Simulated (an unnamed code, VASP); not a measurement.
# AlAs in two plane-wave programs, part 2 of 2

Wanted: the spread between two codes on one cell, functional and k mesh. The cell is taken from a series of runs on this material, whose earlier steps may have relaxed, scaled, displaced or heated it; both programs get it as it stands.

VASP 6.6.1 and the unnamed code.

So far: Starting point; VASP: zone-centre phonons, PBE.

## (3) the unnamed code: zone-centre phonons, PBE

Level of this step: the unnamed code beside VASP: Kohn-Sham DFT, plane waves, PBE (unnamed code).

The unnamed code runs on its PAW soft_1 files.

The same cell, functional and mesh now go to the unnamed code, which takes its cutoff from its data sets.

input.yaml

```yaml
crystal:
  lattice:
    - [0.0, 2.8830006173, 2.8067388955]
    - [2.8830006173, 0.0, 2.8067388955]
    - [2.8830006173, 2.8830006173, 0.0]
  atoms:
    - { symbol: Al, position: [0.0, 0.0, 0.0] }
    - { symbol: As, position: [0.75, 0.75, 0.75] }
kpoints:
  mp_grid: { grid: [12, 12, 12] }
hamiltonian:
  xc: pbe
  pseudopotentials: { kind: paw, paw: { folder: soft_1 } }
scf:
  occupations: { method: fixed }
output:
  eigenvalues: true
phonons:
  method: dfpt
  dielectric: true
  rigid_motions: translations
```

Command:

```
$ dft run input.yaml --threads 4 --pin off --max-ram 10240MiB --backend cpu --events-out ev --progress --plain --runs-dir out
```

Numbers of over 12 decimals in the logs are rounded to 6 here.

What it wrote:

```text
Engine: dft, aarch64-unknown-linux-gnu
Pseudopotentials: kind: paw
Pseudopotential: Al, paw, valence charge 3, recommended cutoff 420 eV (normal), soft_1/Al.paw
Pseudopotential: As, paw, valence charge 15, recommended cutoff 420 eV (normal), soft_1/As.paw
Functional definition: PBE
  parameter kappa = 0.804
  parameter beta = 0.066725
  exchange = pbe_x(kappa = kappa, mu = beta*pi^2/3)
  correlation = pbe_c(beta = beta)
Crystal: 2 atoms, lattice volume = 46.658 Å³
Basis set: ecut = 420 eV, 925 PW (Γ), exchange–correlation on 60×60×60 points (8 copies of the dense FFT grid, shifted against one another)
Bands: 13, of which v1, the nominal top of the filled ones, is band 9 counted from 1 (8 counted from 0)
Symmetry: 8 space group operations
k-points: 868 of 1728 (irreducible under 1 space group operation, time reversal used)
Non-local potential: Al, projectors of the file, l = 0: 2, l = 1: 2, l = 2: 1
Non-local potential: As, projectors of the file, l = 0: 2, l = 1: 2, l = 2: 3, l = 3: 1
PAW form: soft (Blöchl's): semilocal exchange-correlation on the pseudo side does not see the compensation charge
PAW one-centre angular grid: Al, 110 points (default); XC on 64 Gauss nodes
PAW one-centre angular grid: As, 590 points (default); XC on 64 Gauss nodes
Initial density: superposition of atomic densities (chi_scale 0.1, normalization cell, long waves kept (reshape's long-wave potential 0.00 eV rms))
Initial wavefunctions: pseudopotential atomic-orbital guess
Functional: x = pbe(κ = 0.804, μ = 0.219515), c = pbe(β = 0.066725)
SCF iter   1: F=—  HF=-5394.741282 eV  |F-HF|=—  |Δ(HF+E_count)|=         —  Δρ=3.54e-2  dr2=6.59e-1  ethr=3.10e-3  ⟨swp⟩=4.6  Hψ=57924  notcnv=0  defer=1550
preconditioner: auto → none  [insulator: Δε(μ)=1.687 eV  Ē_g=9.944 eV  n_scr=14 (ndim 8)  ℏωp=15.4 eV  f_vac=0.000  ε∞_Penn≈3.4]
SCF iter   2: F=—  HF=-5394.630744 eV  |F-HF|=—  |Δ(HF+E_count)|=   1.11e-1  Δρ=1.63e-2  dr2=9.21e-2  ethr=3.10e-3  ⟨swp⟩=2.1  Hψ=20358  notcnv=0  defer=1613
SCF iter   3: F=—  HF=-5394.622867 eV  |F-HF|=—  |Δ(HF+E_count)|=   7.88e-3  Δρ=4.25e-3  dr2=9.85e-3  ethr=5.12e-4  ⟨swp⟩=3.0  Hψ=20923  notcnv=0  defer=1645
SCF iter   4: F=—  HF=-5394.620144 eV  |F-HF|=—  |Δ(HF+E_count)|=   2.72e-3  Δρ=7.83e-4  dr2=1.50e-4  ethr=5.47e-5  ⟨swp⟩=2.0  Hψ=20839  notcnv=0  defer=1732
SCF iter   5: F=—  HF=-5394.620191 eV  |F-HF|=—  |Δ(HF+E_count)|=   4.72e-5  Δρ=2.00e-4  dr2=7.45e-6  ethr=8.33e-7  ⟨swp⟩=2.2  Hψ=15409  notcnv=0  defer=1736
SCF iter   6: F=—  HF=-5394.620198 eV  |F-HF|=—  |Δ(HF+E_count)|=   6.78e-6  Δρ=2.23e-5  dr2=1.21e-7  ethr=4.14e-8  ⟨swp⟩=2.0  Hψ=13879  notcnv=0
SCF iter   7: F=—  HF=-5394.620198 eV  |F-HF|=—  |Δ(HF+E_count)|=   1.53e-7  Δρ=1.65e-6  dr2=1.52e-9  ethr=6.71e-10  ⟨swp⟩=2.0  Hψ=19096  notcnv=0
SCF iter   8: F=-5394.620198 eV  HF=-5394.620198 eV  |F-HF|=1.82e-11  |Δ(HF+E_count)|=   1.65e-9  Δρ=1.81e-7  dr2=1.47e-11  ethr=1.00e-12  ⟨swp⟩=8.1  Hψ=68555  notcnv=0
SCF 1 converged in 8 iterations: F = -5394.620198 eV  dr2 = 1.47e-11
  greatest PAW one-centre occupation: 0.999 electrons in one spin orbital (limit 2), on the As atom at site 1 (counted from 0), in its partial waves of l = 2
NSCF: frozen V_eff on 3 k-points
DFPT response loops at Γ: preconditioner auto → none (the input reference at scf.mixing.eps_inf says where Resta's filter doesn't serve); β = 0.50; Broyden in place of MSR1
── the response to a field inside a basis, on 12×12×12 k-points: an SCF that follows is theirs, and a resumed run solves both again ──
Bands: 10, of which v1, the nominal top of the filled ones, is band 9 counted from 1 (8 counted from 0)
k-points: 468 of 1728 (irreducible under 2 space group operations, time reversal used)
Initial density: handed on by an earlier stage of this run
Initial wavefunctions: pseudopotential atomic-orbital guess (no wavefunctions were taken with the density)
Eigensolver: Dense (468 Hₖ)
SCF iter   1: F=—  HF=-5394.619076 eV  |F-HF|=—  |Δ(HF+E_count)|=         —  Δρ=6.46e-5  dr2=7.19e-7  ethr=1.00e-1
preconditioner: auto → none  [insulator: Δε(μ)=1.445 eV  Ē_g=7.590 eV  n_scr=14 (ndim 8)  ℏωp=15.4 eV  f_vac=0.006  ε∞_Penn≈5.1]
SCF iter   2: F=—  HF=-5394.619077 eV  |F-HF|=—  |Δ(HF+E_count)|=   7.83e-7  Δρ=3.58e-5  dr2=2.46e-7  ethr=3.99e-9
SCF iter   3: F=-5394.619077 eV  HF=-5394.619077 eV  |F-HF|=1.18e-8  |Δ(HF+E_count)|=   3.68e-7  Δρ=8.06e-6  dr2=2.43e-8  ethr=1.36e-9
SCF 1 converged in 3 iterations: F = -5394.619077 eV  dr2 = 2.43e-8
DFPT response loops at Γ: mixed as the last ones told, above
WARN: field response: ε∞ stands inside a basis, on 12×12×12 points; the force constants stand on the 12×12×12 k-mesh, whose period is 13.29 times the interband length at k = (0.0000, 0.0000, 0.0000), direct gap 1.745 eV, under 14: take them and everything formed from them as unconverged, and compare with a denser kpoints.mp_grid
SCF converged after 8 iterations
Free energy (F): -5394.620198 eV
Harris-Foulkes:  -5394.620198 eV  (|F-HF|=1.82e-11)
Internal energy: -5394.620198 eV  (E = F + TS)
E sigma→0 (E₀):  -5394.620198 eV
Fermi energy:    5.892774 eV
--- Per-component energies (eV) ---
  E_band       = -275.902669
  E_kinetic    = 120.138742
  E_local      = -2401.759111  (includes V_loc(G=0)·N_el)
  E_nonlocal   = -383.246319
  E_hartree    = 1303.850039
  E_xc         = -107.975506
  E_vxc        = -102.763959  (∫ρ·V_xc dr)
  E_paw        = -2482.969827  (= ΣΔE_a)
  E_vpaw       = -115.972339  (= ΣTr[D̂ρ^β])
  E_aug_tail   = -0.000006  (compensation charges beyond the density's cutoff)
  E_ewald      = -1442.658210
  E_smearing   = -0.000000  (= −TS)
  E_closure    = -0.000000  (closes the sum)
  Σ components = -5394.620198   (vs F -5394.620198, Δ=0.00e0)
--- Band table (eV; the first three rows and the last of 868) ---
  k-point 0: bands = [... 5 lower, -5.8950, 5.7689, 5.7689, 5.8928, 7.6374, 10.0378, 10.0825, 10.0825]
  k-point 1: bands = [... 5 lower, -5.8291, 5.0198, 5.6895, 5.7860, 8.1877, 10.1269, 10.2136, 10.2285]
  k-point 2: bands = [... 5 lower, -5.6375, 3.7337, 5.4954, 5.6168, 8.4877, 10.4773, 10.4877, 10.8997]
  k-point 867: bands = [... 5 lower, -4.5447, 0.3765, 4.9066, 5.1112, 7.8403, 10.3775, 10.6014, 13.5168]
--- Phonons (Γ-DFPT): 4 representative perturbations + reference, on 868 of 1728 k-points (Σ response iterations 12) ---
  k mesh reduced under 1 symmetry operation, with k and −k counted as one. Each operation leaves every solved perturbation unchanged. A smaller set is not considered because the run solves the response to a homogeneous field
  ASR residual: 1.004e-4 → 0.000e0 eV/Å²; symmetrization residual: 1.088e-6 eV/Å²
  ASR residual per site (eV/Å²): 1.29e-5 1.00e-4
  Γ frequencies (cm⁻¹): 0.00 0.00 0.00 346.17 348.65 348.65
  ε∞ (high-frequency dielectric tensor):
        9.517232    -0.000000     0.000000
       -0.000000     9.517232     0.000000
        0.000000     0.000000     9.367807
  ε⁰ (static dielectric tensor: ions relaxed, cell fixed):
       11.633627    -0.000000    -0.000000
       -0.000000    11.633627     0.000000
       -0.000000     0.000000    11.283495
  ε⁰ − ε∞ (ionic part):
        2.116395     0.000000    -0.000000
        0.000000     2.116395     0.000000
       -0.000000     0.000000     1.915688
  softest optical mode at Γ: 346.17 cm⁻¹; the repairs (sum rule, projections) moved no ω² at Γ by more than (0.66 cm⁻¹)²
  Born effective charges Z* (e; rows j = field, columns β = displacement):
    site 0:
         2.19981    0.00000    0.00000
        -0.00000    2.19981    0.00000
        -0.00000    0.00000    2.07798
    site 1:
        -2.19981   -0.00000    0.00000
         0.00000   -2.19981    0.00000
         0.00000   -0.00000   -2.07798
  Z* charge neutrality: 5.841e-5 e pre-enforcement
  solved inside a basis spanned on kpoints, on 12×12×12 k-points, its susceptibility summed on 16×16×16: ε∞ is read to err by 2.8e-2, Z* by 1.6e-2 e (field_mesh: kpoints solves on kpoints); Z* is corrected for what the basis lacks
  optical modes at Γ without the LO–TO term, one row a degenerate level:
      ω (cm⁻¹)  modes    IR ((D/Å)²/amu)
        346.17      1             5.0218
        348.65      2            11.2558
  optical modes at Γ + LO–TO along q̂ = [1.0000, 0.0000, 0.0000]:
      ω (cm⁻¹)  modes    IR ((D/Å)²/amu)
        346.17      1             5.0218
        348.65      1             5.6279
        385.47      1             5.6279
  optical modes at Γ + LO–TO along q̂ = [0.0000, 1.0000, 0.0000]:
      ω (cm⁻¹)  modes    IR ((D/Å)²/amu)
        346.17      1             5.0218
        348.65      1             5.6279
        385.47      1             5.6279
  optical modes at Γ + LO–TO along q̂ = [0.0000, 0.0000, 1.0000]:
      ω (cm⁻¹)  modes    IR ((D/Å)²/amu)
        348.65      2            11.2558
        379.92      1             5.0218
```

The job ended after 2 min (4 threads of Arm Neoverse V2, shared host; peak memory 2 GiB).

The column dr2 measures how far the density is from self-consistency, as an energy; F and HF (Harris–Foulkes) agree once it is small.

## (4) Side by side

Known differences besides the potentials themselves: fixed occupations in the unnamed code, narrow Gaussian smearing in VASP; VASP's response is taken on the typed mesh, the unnamed code refines its own for the field response alone; the data sets hold 18 valence electrons in the unnamed code (on its PAW soft_1 files) and 8 in VASP; the cutoff is 420 eV in the unnamed code and 500 eV in VASP. Total energies have different zeros and are not compared.

The two programs side by side:

```tsv
quantity	unnamed code	VASP	difference
ε∞ xx	9.52	9.59	-0.75 %
ε∞ yy	9.52	9.59	-0.75 %
ε∞ zz	9.37	9.45	-0.86 %
Born charge of Al1 (mean of the diagonal) (e)	2.16	2.14	+0.01
Born charge of As2 (mean of the diagonal) (e)	-2.16	-2.14	-0.01
optical mode 1 (cm⁻¹)	346.2	347.6	-0.40 %
optical mode 2 to 3 (cm⁻¹)	348.6	350.1	-0.41 %
```

Modes are paired by rising frequency, not by their patterns, so a pair may set unlike modes beside each other; they are those without the splitting of longitudinal modes.

## (5) Results

```json
{"r.m.s. difference of the optical zone-centre modes, each program's sorted by frequency (zone-centre phonons, PBE)": "1.4 cm⁻¹", "difference in ε∞ zz (zone-centre phonons, PBE)": "-0.9 %"}
```

In words: The r.m.s. difference of the optical zone-centre modes, each program's sorted by frequency is 1.4 cm⁻¹ (zone-centre phonons, PBE). The data sets hold unlike numbers of valence electrons (18 in the unnamed code and 8 in VASP), so part of the differences may come from the potentials. Among the rows given in per cent, the largest difference of the zone-centre phonons, PBE pair is in ε∞ zz, -0.9 %. Such differences can come from data sets, numerical settings and the points named under the comparisons, not from the functional's error against experiment.

[Lines on the potential files, build, host, timing and source positions are cut from VASP's logs without a mark.]

[Logs are printed without paths, hosts, clocks, repeated set-up lines and the standing remarks that a program may print on its own settings, such as how far it seeks lower states.]

[Hosts, paths, dates, database ids (printed as entryN), source tags and the programs' standing remarks are cut or masked in the printed files.]

[VASP runs that did not converge can be left out without a line of their own.]
